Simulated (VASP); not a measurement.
# Ag3Au2 in VASP: reference runs

How does Ag3Au2 come out in PBE? The cell is run as given.

Everything below comes from runs of VASP 6.6.1. Logs are shortened: lines on timing, memory, paths and dates and some standing lists are left out, and cuts for length are marked.

### Step 1. The undisturbed slab

The cell holds a slab with vacuum, 5 atoms: a = 2.915 Å, b = 2.915 Å, c = 24.461 Å, α = 90.00°, β = 90.00°, γ = 120.00°.

### Step 2. Single point, PBE (the (0 0 1) slab of AgAu, cut from the database cell, not relaxed)

File INCAR:

```
ALGO = Normal ; DIPOL = 0.5 0.5 0.500
EDIFF = 1E-7 ; ENCUT = 520
GGA = PE ; IDIPOL = 3
ISIF = 2 ; ISMEAR = -1
LASPH = T ; LCHARG = T
LDIPOL = T ; LELF = T
LREAL = F ; LVACPOTAV = T
LVHAR = T ; LWAVE = F
NBANDS = 36 ; NELM = 60
PREC = Accurate ; SIGMA = 0.05
```

File KPOINTS:

```
k-points
0
Gamma
  10 10 1
```

File POSCAR:

```
Ag3Au2
1.0
    2.9151757342      0.0000000000      0.0000000000
   -1.4575878671      2.5246162423      0.0000000000
    0.0000000000      0.0000000000     24.4612821566
Ag Au
3 2
Direct
    0.6666666667      0.3333333333      0.3066069862
    0.3333333334      0.6666666667      0.5000000000
    0.0000000000      0.0000000000      0.6933930138
    0.0000000000      0.0000000000      0.4033034931
    0.6666666667      0.3333333333      0.5966965069
```

Potentials or basis: VASP PAW PBE potentials, release 64 (Ag, Au).

Run with:

```bash
$ cat potpaw_PBE.64/Ag/POTCAR potpaw_PBE.64/Au/POTCAR > POTCAR
$ mpirun -np 1 vasp_std > vasp.out
```

OUTCAR:

```text
EDIFF = 1E-7
   ENCUT = 520
   GGA = PE
   ISIF = 2
   ISMEAR = -1
   LASPH = T
   LREAL = F
   NELM = 60
   PREC = Accurate

 ion  position               nearest neighbor table
   1  0.667  0.333  0.307-   4 2.90   4 2.90   4 2.90
   2  0.333  0.667  0.500-   5 2.90   4 2.90   4 2.90   4 2.90   5 2.90   5 2.90
   3  0.000  0.000  0.693-   5 2.90   5 2.90   5 2.90
   4  0.000  0.000  0.403-   1 2.90   2 2.90   1 2.90   2 2.90   1 2.90   2 2.90
   5  0.667  0.333  0.597-   2 2.90   3 2.90   3 2.90   3 2.90   2 2.90   2 2.90

  LATTYP: Found a hexagonal cell.
 ALAT       =     2.9151757342
 C/A-ratio  =     8.3910146032

  Lattice vectors:

 A1 = (   2.9151757342,   0.0000000000,   0.0000000000)
 A2 = (  -1.4575878671,   2.5246162423,   0.0000000000)
 A3 = (   0.0000000000,   0.0000000000,  24.4612821566)

Analysis of symmetry for initial positions (statically):
=====================================================================
 Subroutine PRICEL returns:
 Original cell was already a primitive cell.

 Routine SETGRP: Setting up the symmetry group for a
 hexagonal supercell.

 Subroutine GETGRP returns: Found 12 space group operations
 (whereof  6 operations were pure point group operations)
 out of a pool of 24 trial point group operations.

The static configuration has the point symmetry C_3v.
 The point group associated with its full space group is D_3d.

Analysis of symmetry for dynamics (positions and initial velocities):
=====================================================================
 Subroutine PRICEL returns:
 Original cell was already a primitive cell.

 Routine SETGRP: Setting up the symmetry group for a
 hexagonal supercell.

 Subroutine GETGRP returns: Found 12 space group operations
 (whereof  6 operations were pure point group operations)
 out of a pool of 24 trial point group operations.

The dynamic configuration has the point symmetry C_3v.
 The point group associated with its full space group is D_3d.

 Subroutine INISYM returns: Found 12 space group operations
 (whereof  6 operations are pure point group operations),
 and found     1 'primitive' translations

----------------------------------------------------------------------------------------

                                     Primitive cell

  volume of cell :     180.0277

  direct lattice vectors                    reciprocal lattice vectors
     2.915175734  0.000000000  0.000000000     0.343032493  0.198049902  0.000000000
    -1.457587867  2.524616242  0.000000000     0.000000000  0.396099804  0.000000000
     0.000000000  0.000000000 24.461282157     0.000000000  0.000000000  0.040880931

  length of vectors
     2.915175734  2.915175734 24.461282157     0.396099804  0.396099804  0.040880931

  position of ions in fractional coordinates (direct lattice)
     0.666666667  0.333333333  0.306606986
     0.333333333  0.666666667  0.500000000
     0.000000000  0.000000000  0.693393014
     0.000000000  0.000000000  0.403303493
     0.666666667  0.333333333  0.596696507

  ion indices of the primitive-cell ions
   primitive index   ion index
                 1           1
                 2           2
                 3           3
                 4           4
                 5           5

----------------------------------------------------------------------------------------

 KPOINTS: k-points

Automatic generation of k-mesh.
 Grid dimensions read from file:
 generate k-points for:   10   10    1

 Generating k-lattice:

  Cartesian coordinates                     Fractional coordinates (reciprocal lattice)
     0.034303249  0.019804990  0.000000000     0.100000000 -0.000000000  0.000000000
     0.000000000  0.039609980  0.000000000     0.000000000  0.100000000  0.000000000
     0.000000000  0.000000000  0.040880931     0.000000000  0.000000000  1.000000000

  Length of vectors
     0.039609980  0.039609980  0.040880931

  Shift w.r.t. Gamma in fractional coordinates (k-lattice)
     0.000000000  0.000000000  0.000000000

 Subroutine IBZKPT returns following result:
 ===========================================

 Found     14 irreducible k-points:

 Following reciprocal coordinates:
            Coordinates               Weight
  0.000000  0.000000  0.000000      1.000000
  0.100000  0.000000  0.000000      6.000000
  0.200000  0.000000  0.000000      6.000000
  0.300000 -0.000000  0.000000      6.000000
  0.400000  0.000000  0.000000      6.000000
  0.500000 -0.000000  0.000000      3.000000
  0.100000  0.100000  0.000000      6.000000
  0.200000  0.100000  0.000000     12.000000
  0.300000  0.100000  0.000000     12.000000
  0.400000  0.100000  0.000000     12.000000
  0.200000  0.200000  0.000000      6.000000
  0.300000  0.200000  0.000000     12.000000
  0.400000  0.200000  0.000000      6.000000
  0.300000  0.300000  0.000000      6.000000
   k-points           NKPTS =     14   k-points in BZ     NKDIM =     14   number of bands    NBANDS=     36
   number of dos      NEDOS =    301   number of ions     NIONS =      5
   total plane-waves  NPLWV = 110592
   dimension x,y,z NGX =    24 NGY =   24 NGZ =  192
   dimension x,y,z NGXF=    48 NGYF=   48 NGZF=  384
   ions per type =               3   2
   NGX,Y,Z   is equivalent  to a cutoff of  13.69, 13.69, 13.05 a.u.
   NGXF,Y,Z  is equivalent  to a cutoff of  27.37, 27.37, 26.10 a.u.
 SYSTEM =  unknown system
   PREC   = accura    normal or accurate (medium, high low for compatibility)
   ISTART =      0    job   : 0-new  1-cont  2-samecut
   ICHARG =      2    charge: 1-file 2-atom 10-const
   ISPIN  =      1    spin polarized calculation?
   LNONCOLLINEAR =      F non collinear calculations
   LSORBIT =      F    spin-orbit coupling
   LASPH  =      T    aspherical Exc in radial PAW
   ENCUT  =  520.0 eV  38.22 Ry    6.18 a.u.   5.42  5.42 45.48*2*pi/ulx,y,z
   NELM   =     60;   NELMIN=  2; NELMDL= -5     # of ELM steps
   EDIFF  = 0.1E-06   stopping-criterion for ELM
   LREAL  =      F    real-space projection
   EDIFFG = 0.1E-05   stopping-criterion for IOM
   NSW    =      0    number of steps for IOM
   IBRION =     -1    ionic relax: 0-MD 1-quasi-New 2-CG
   NFREE  =      0    steps in history (QN), initial steepest desc. (CG)
   ISIF   =      2    stress and relaxation
   ISYM   =      2    0-nonsym 1-usesym 2-fastsym
   POTIM  = 0.5000    time-step for ionic-motion
   TEBEG  =    0.0;   TEEND  =   0.0 temperature during run
   PSTRESS=    0.0 pullay stress
   NELECT =      55.0000    total number of electrons
   NUPDOWN=      -1.0000    fix difference up-down
   EMIN   =  10.00;   EMAX   =-10.00  energy-range for DOS
   EFERMI =   0.00;   METHOD = LEGACY
   ISMEAR =    -1;   SIGMA  =   0.05  broadening in eV -4-tet -1-fermi 0-gaus
   EFERMI_NEDOS =   21; number of points for ismear=-14 and -15
   IALGO  =     38    algorithm
   IMIX   =      4    mixing-type and parameters
     AMIX     =   0.40;   BMIX     =  1.00
     AMIX_MAG =   1.60;   BMIX_MAG =  1.00
  volume/ion in A,a.u.               =      36.01       242.98
  Fermi-wavevector in a.u.,A,eV,Ry     =   1.102595  2.083602 16.540812  1.215715
  Thomas-Fermi vector in A             =   2.239040
   LORBIT       =      0    0 simple, 1 ext, 2 COOP (PROOUT), +10 PAW based schemes
   GGA     = PE    functional components
   LHFCALC =     F    Hartree Fock is set to
   AEXX    =    0.0000 exact exchange contribution
   IVDW    =     0    specifies the selected vdW correction
   LEPSILON=     F    determine dielectric tensor
   LRPA    =     F    only Hartree local field effects (RPA)
 non-spin polarized calculation
  energy-cutoff  :      520.00
  volume of cell :      180.03
 maximum number of plane-waves:      4927
 NGX is ok and might be reduce to    24
   NGX = 11   NGY = 11   NGZ = 91

 number of electron      55.0000002 magnetization

 dipolmoment           0.000000      0.000000     -0.000000 electrons x Angstroem

 Free energy of the ion-electron system (eV)
  ---------------------------------------------------
  ext. energy  EPLUGINS =         0.00000000
  ---------------------------------------------------
  free energy    TOTEN  =       -13.98122646 eV

  energy without entropy =      -13.96740468  energy(sigma->0) =      -13.97431557

 E-fermi :   1.6647     XC(G=0):  -6.6238

 val. band max:        1.6438410956   @ k =   0.4000   0.0000   0.0000
 cond. band min:       1.8315909618   @ k =   0.3000   0.2000   0.0000
 fundamental gap:      0.1877498662
 Fermi energy:         1.6647454124

 k-point     1 :       0.0000    0.0000    0.0000
  band No.  band energies     occupation
      1      -6.7972      2.00000
      2      -6.2932      2.00000
      3      -4.6674      2.00000
      4      -4.3521      2.00000
      5      -4.2569      2.00000
      6      -2.8686      2.00000
[... 28 lines left out ...]
     35       8.1422      0.00000
     36       8.6012      0.00000

 k-point     2 :       0.1000    0.0000    0.0000
  band No.  band energies     occupation
      1      -6.5053      2.00000
      2      -6.0045      2.00000
      3      -4.4723      2.00000
      4      -4.1583      2.00000
      5      -4.0377      2.00000
      6      -3.0714      2.00000
[... 28 lines left out ...]
     35       8.3693      0.00000
     36       8.8078      0.00000

 k-point     3 :       0.2000    0.0000    0.0000
  band No.  band energies     occupation
      1      -5.7258      2.00000
      2      -5.2778      2.00000
      3      -4.0900      2.00000
      4      -3.8174      2.00000
      5      -3.6267      2.00000
      6      -3.4590      2.00000
[... 28 lines left out ...]
     35       9.0584      0.00000
     36       9.4273      0.00000
[... 352 lines left out ...]
 k-point    13 :       0.4000    0.2000    0.0000
  band No.  band energies     occupation
      1      -4.2676      2.00000
      2      -4.1834      2.00000
      3      -3.9294      2.00000
      4      -3.8874      2.00000
      5      -3.8042      2.00000
      6      -3.6371      2.00000
[... 28 lines left out ...]
     35       8.2899      0.00000
     36       9.4328      0.00000

 k-point    14 :       0.3000    0.3000    0.0000
  band No.  band energies     occupation
      1      -3.9946      2.00000
      2      -3.9606      2.00000
      3      -3.7351      2.00000
      4      -3.7041      2.00000
      5      -3.4692      2.00000
      6      -3.4515      2.00000
[... 28 lines left out ...]
     35       7.8663      0.00000
     36       8.5263      0.00000

------------------------ aborting loop because EDIFF is reached ----------------------------------------

  FORCE on cell =-STRESS in cart. coord.  units (eV):
  Direction    XX          YY          ZZ          XY          YZ          ZX
  --------------------------------------------------------------------------------------
  -------------------------------------------------------------------------------------
  Total        0.1166136      0.1166136      1.4140402      0.0000000     -0.0000000      0.0000000
  in kB        1.0378166      1.0378166     12.5844140      0.0000000     -0.0000000      0.0000000
  external PRESSURE =       4.8866824 kB  Pullay stress =       0.0000000 kB

 VOLUME and BASIS-vectors are now :
 -----------------------------------------------------------------------------
  energy-cutoff  :      520.00
  volume of cell :      180.03
      direct lattice vectors                 reciprocal lattice vectors
     2.915175734  0.000000000  0.000000000     0.343032493  0.198049902  0.000000000
    -1.457587867  2.524616242  0.000000000     0.000000000  0.396099804  0.000000000
     0.000000000  0.000000000 24.461282157     0.000000000  0.000000000  0.040880931

 POSITION                                       TOTAL-FORCE (eV/Angst)
 -----------------------------------------------------------------------------------
      1.45759      0.84154      7.50000        -0.000000     -0.000000     -0.222442
      0.00000      1.68308     12.23064         0.000000     -0.000000      0.000000
      0.00000      0.00000     16.96128         0.000000      0.000000      0.222442
      0.00000      0.00000      9.86532        -0.000000     -0.000000      0.133877
      1.45759      0.84154     14.59596         0.000000      0.000000     -0.133877
 -----------------------------------------------------------------------------------
    total drift:                               -0.000000      0.000000     -0.000000

  FREE ENERGIE OF THE ION-ELECTRON SYSTEM (eV)
  ---------------------------------------------------
  free  energy   TOTEN  =       -13.9812264592 eV

  energy  without entropy=      -13.9674046811  energy(sigma->0) =      -13.97431557

 vacuum level on the upper side and lower side of the slab         6.371         6.371
```

It took 3.1 min on 1 thread of Intel Xeon Platinum 8559C (Emerald Rapids), shared host; peak memory 0.34 GiB.

Results:

```
Free energy                     : -13.9812 eV
Largest force                   : 0.222 eV/Å
Band gap on the k mesh          : none (metal or under the smearing width)
Work function of the upper face : 4.71 eV
Work function of the lower face : 4.71 eV
```

Forces on the atoms (eV/Å):
```
Ag   0.000  0.000 -0.222
Ag   0.000  0.000  0.000
Ag   0.000  0.000  0.222
Au   0.000  0.000  0.134
Au   0.000  0.000 -0.134
```

Levels at points of the mesh, in eV from the Fermi level:
```csv
k point,band 26,band 27,band 28,band 29,band 30,band 31
"(0.00, 0.00, 0.00)",-2.63,-2.63,-2.37,-2.37,-0.64,0.27
"(0.50, 0.00, 0.00)",-0.08,0.60,1.30,1.49,1.57,3.58
```

The run has no spin-orbit coupling, so splittings on Au are missing.
